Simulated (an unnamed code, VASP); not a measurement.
## LaB6: VASP beside the unnamed code

Wanted: the spread between two codes on one cell, functional and k mesh. The cell is taken from a series of runs on this material, whose earlier steps may have relaxed, scaled, displaced or heated it; both programs get it as it stands.

Method: plane waves, with VASP 6.6.1 beside it; LDA, in the unnamed code.

## 1. The structure

Symmetry: Pm-3m, No. 221, cubic system. Conventional cell: a = 4.100 Å, b = 4.100 Å, c = 4.100 Å, α = 90.00°, β = 90.00°, γ = 90.00°. Nearest to La lie 24 B at 3.01 Å. Nearest to B lie 6 B at 1.64 to 2.46 Å and 4 La at 3.01 Å. Farther neighbours are not listed.

## 2. The unnamed code: zone-centre phonons, LDA

The unnamed code runs on its default PAW (the set named soft_2) files.

Second derivatives magnify differences that forces hide, and they need a tight electronic threshold.

Contents of input.yaml:

```yaml
crystal:
  lattice:
    - [4.09977053, 0.0, 0.0]
    - [0.0, 4.09977053, 0.0]
    - [0.0, 0.0, 4.09977053]
  atoms:
    - { symbol: La, position: [0.0, 0.0, 0.0] }
    - { symbol: B, position: [0.2003596066, 0.5, 0.5] }
    - { symbol: B, position: [0.5, 0.2003596066, 0.5] }
    - { symbol: B, position: [0.7996403934, 0.5, 0.5] }
    - { symbol: B, position: [0.5, 0.7996403934, 0.5] }
    - { symbol: B, position: [0.5, 0.5, 0.2003596066] }
    - { symbol: B, position: [0.5, 0.5, 0.7996403934] }
kpoints:
  mp_grid: { grid: [6, 6, 6] }
hamiltonian:
  xc: lda
scf:
  occupations: { method: gaussian, width: 0.1 }
output:
  eigenvalues: true
basis:
  ecutwfc: 260.0
phonons:
  method: dfpt
```

Launch:

```
$ dft run input.yaml --threads 8 --pin off --max-ram 14336MiB --backend cpu --events-out ev --progress --plain --runs-dir out
```

Numbers of over 12 decimals in the logs are rounded to 6 here.

What it wrote:

```text
Warning: basis.ecutwfc = 260 eV is below the records' recommended 420 eV, and the density's cutoff is lower with it unless basis.ecutrho_ratio is high enough to keep the records' density cutoff: compare with a run at a higher cutoff
zone centre: on kpoints.mp_grid the ground state, and the responses unless they are solved on pairs of k-points, stand on 64 of the mesh's 216 k-points, reduced under 4 symmetry operations, with k and −k counted as one. Each operation leaves every solved displacement unchanged or reverses it
Engine: dft, x86_64-unknown-linux-gnu
Pseudopotentials: kind: paw
Pseudopotential: La, paw, valence charge 11, recommended cutoff 420 eV (normal), La.paw
Pseudopotential: B, paw, valence charge 3, recommended cutoff 420 eV (normal), B.paw
Functional definition: SPW92
  exchange = slater_x
  correlation = pw_c
Crystal: 7 atoms, lattice volume = 68.909 Å³
Basis set: ecut = 260 eV, 691 PW (Γ), exchange–correlation on 48×48×48 points (8 copies of the dense FFT grid, shifted against one another)
Bands: 22, of which v1, the nominal top of the filled ones, is band 15 counted from 1 (14 counted from 0)
Symmetry: 48 space group operations
k-points: 64 of 216 (irreducible under 4 space group operations, time reversal used)
Non-local potential: La, projectors of the file, l = 0: 3, l = 1: 2, l = 2: 2, l = 3: 3
Non-local potential: B, projectors of the file, l = 0: 2, l = 1: 2, l = 2: 1
PAW form: soft (Blöchl's): semilocal exchange-correlation on the pseudo side does not see the compensation charge
PAW frozen core: La, regenerated for the run's functional, and the local potential with it (the file was generated under x = pbe(κ = 0.804, μ = 0.219515), c = pbe(β = 0.066725))
PAW frozen core: B, regenerated for the run's functional, and the local potential with it (the file was generated under x = pbe(κ = 0.804, μ = 0.219515), c = pbe(β = 0.066725))
PAW one-centre angular grid: La, 590 points (default); XC on 64 Gauss nodes
PAW one-centre angular grid: B, 110 points (default); XC on 64 Gauss nodes
Initial density: superposition of atomic densities (neutral atoms: chi_scale 0, normalization atom), corrected by the library's trained network
Initial wavefunctions: pseudopotential atomic-orbital guess
Functional: x = slater, c = lda
SCF iter   1: F=—  HF=-6977.732099 eV  |F-HF|=—  |Δ(HF+E_count)|=         —  Δρ=6.77e-3  dr2=1.53e-2  ethr=1.77e-3  ⟨swp⟩=4.5  Hψ=6249  notcnv=0
preconditioner: auto → Kerker (q_TF=auto, 2.362 Å⁻¹)  [metal: Δε(μ)=0.088 eV  Ē_g=10.684 eV  σ=0.100 eV  W_gap=0.46  n_scr=18 (ndim 8)  ℏωp=23.2 eV  f_vac=0.000  D(μ)=1.32/eV (n_scr^D=6)]
SCF iter   2: F=—  HF=-6977.731261 eV  |F-HF|=—  |Δ(HF+E_count)|=   8.38e-4  Δρ=3.73e-3  dr2=5.28e-3  ethr=5.27e-5  ⟨swp⟩=2.1  Hψ=2942  notcnv=0  defer=69
SCF iter   3: F=—  HF=-6977.731124 eV  |F-HF|=—  |Δ(HF+E_count)|=   1.38e-4  Δρ=4.23e-4  dr2=1.55e-4  ethr=1.82e-5  ⟨swp⟩=2.4  Hψ=2224  notcnv=0  defer=69
SCF iter   4: F=—  HF=-6977.731096 eV  |F-HF|=—  |Δ(HF+E_count)|=   2.77e-5  Δρ=1.06e-4  dr2=5.22e-6  ethr=5.34e-7  ⟨swp⟩=2.2  Hψ=1729  notcnv=0  defer=69
SCF iter   5: F=—  HF=-6977.731095 eV  |F-HF|=—  |Δ(HF+E_count)|=   1.02e-6  Δρ=1.37e-5  dr2=1.48e-7  ethr=1.80e-8  ⟨swp⟩=1.9  Hψ=1609  notcnv=0  defer=69
SCF iter   6: F=—  HF=-6977.731096 eV  |F-HF|=—  |Δ(HF+E_count)|=   1.53e-6  Δρ=3.38e-6  dr2=5.90e-9  ethr=5.11e-10  ⟨swp⟩=2.3  Hψ=2069  notcnv=0  defer=69
SCF iter   7: F=—  HF=-6977.731096 eV  |F-HF|=—  |Δ(HF+E_count)|=  5.26e-10  Δρ=4.86e-7  dr2=1.92e-10  ethr=2.03e-11  ⟨swp⟩=2.5  Hψ=2213  notcnv=0  defer=69
SCF iter   8: F=-6977.731096 eV  HF=-6977.731096 eV  |F-HF|=5.46e-12  |Δ(HF+E_count)|=  3.64e-12  Δρ=8.67e-8  dr2=5.03e-12  ethr=1.00e-12  ⟨swp⟩=9.3  Hψ=7285  notcnv=0
SCF 1 converged in 8 iterations: F = -6977.731096 eV  dr2 = 5.03e-12
  greatest PAW one-centre occupation: 0.975 electrons in one spin orbital (limit 2), on the La atom at site 0 (counted from 0), in its partial waves of l = 0
DFPT response loops at Γ: preconditioner auto → Kerker (q_TF=auto, 2.362 Å⁻¹) (partly filled bands, converged f_vac=0.000); β = 1.00, the filter's whole step (`scf.mixing.beta` (0.50) is not read by the response loops under this deck's `scf.mixing.preconditioner`; to damp them name `kerker` or `kerker_dos`, under which they read `scf.mixing.beta`, and type it under 1.00, their step now; both keys bind the ground state too); Broyden in place of MSR1
SCF converged after 8 iterations
Free energy (F): -6977.731096 eV
Harris-Foulkes:  -6977.731096 eV  (|F-HF|=5.46e-12)
Internal energy: -6977.724555 eV  (E = F + TS)
E sigma→0 (E₀):  -6977.727826 eV
Entropy (-TS):   -0.006542 eV (-0.935 meV/atom)
Fermi energy:    12.432215 eV
--- Per-component energies (eV) ---
  E_band       = 56.388359
  E_kinetic    = 501.441219
  E_local      = -377.514263  (includes V_loc(G=0)·N_el)
  E_nonlocal   = 171.460234
  E_hartree    = 115.792080
  E_xc         = -336.024059
  E_vxc        = -383.271526  (∫ρ·V_xc dr)
  E_paw        = -5680.588757  (= ΣΔE_a)
  E_vpaw       = -87.311394  (= ΣTr[D̂ρ^β])
  E_aug_tail   = -0.000103  (compensation charges beyond the density's cutoff)
  E_ewald      = -1372.888627
  E_core_change = 0.597722  (= ΣΔE_core)
  E_smearing   = -0.006542  (= −TS)
  E_closure    = 0.000000  (closes the sum)
  Σ components = -6977.731096   (vs F -6977.731096, Δ=0.00e0)
--- Band table (eV; the first three rows and the last of 64) ---
  k-point 0: bands = [... 11 lower, 10.4935, 10.4935, 10.4935, 12.6306, 12.6306, 12.6306, 13.9772, 13.9772, ... 3 higher]
  k-point 1: bands = [... 11 lower, 9.8581, 9.8581, 10.5875, 11.5848, 13.3668, 13.3668, 14.0110, 14.3398, ... 3 higher]
  k-point 2: bands = [... 11 lower, 9.1669, 9.1669, 10.3362, 10.7954, 13.9777, 13.9777, 14.0225, 14.4941, ... 3 higher]
  k-point 63: bands = [... 11 lower, 10.0089, 10.0089, 10.0089, 13.8949, 14.1886, 14.1886, 14.1886, 14.2481, ... 3 higher]
--- Phonons (Γ-DFPT): 3 representative perturbations + reference, on 64 of 216 k-points (Σ response iterations 9) ---
  k mesh reduced under 4 symmetry operations, with k and −k counted as one. Each operation leaves every solved displacement unchanged or reverses it
  ASR residual: 1.113e-4 → 0.000e0 eV/Å²; symmetrization residual: 1.389e-7 eV/Å²
  ASR residual per site (eV/Å²): 1.11e-4 1.05e-5 1.05e-5 1.05e-5 1.05e-5 1.05e-5 1.05e-5
  Γ frequencies (cm⁻¹): 0.00 0.00 0.00 175.66 175.66 175.66 540.39 540.39 540.39 568.76 568.76 568.76 730.42 730.42 730.42 894.50 894.50 894.50 1161.37 1161.37 1341.13
  non-analytic LO–TO correction: not included (Born effective charges unavailable; polar crystals: no LO–TO splitting at Γ)
```

Wall time 4.5 s (8 threads of Intel Xeon Platinum 8488C (Sapphire Rapids), shared host); peak memory 0.62 GiB.

(Continued in part 2 of 3.)

[Lines on the potential files, build, host, timing and source positions are cut from VASP's logs without a mark.]

[Logs are printed without paths, hosts, clocks, repeated set-up lines and the standing remarks that a program may print on its own settings, such as how far it seeks lower states.]

[Hosts, paths, dates, database ids (printed as entryN), source tags and the programs' standing remarks are cut or masked in the printed files.]

[VASP runs that did not converge can be left out without a line of their own.]
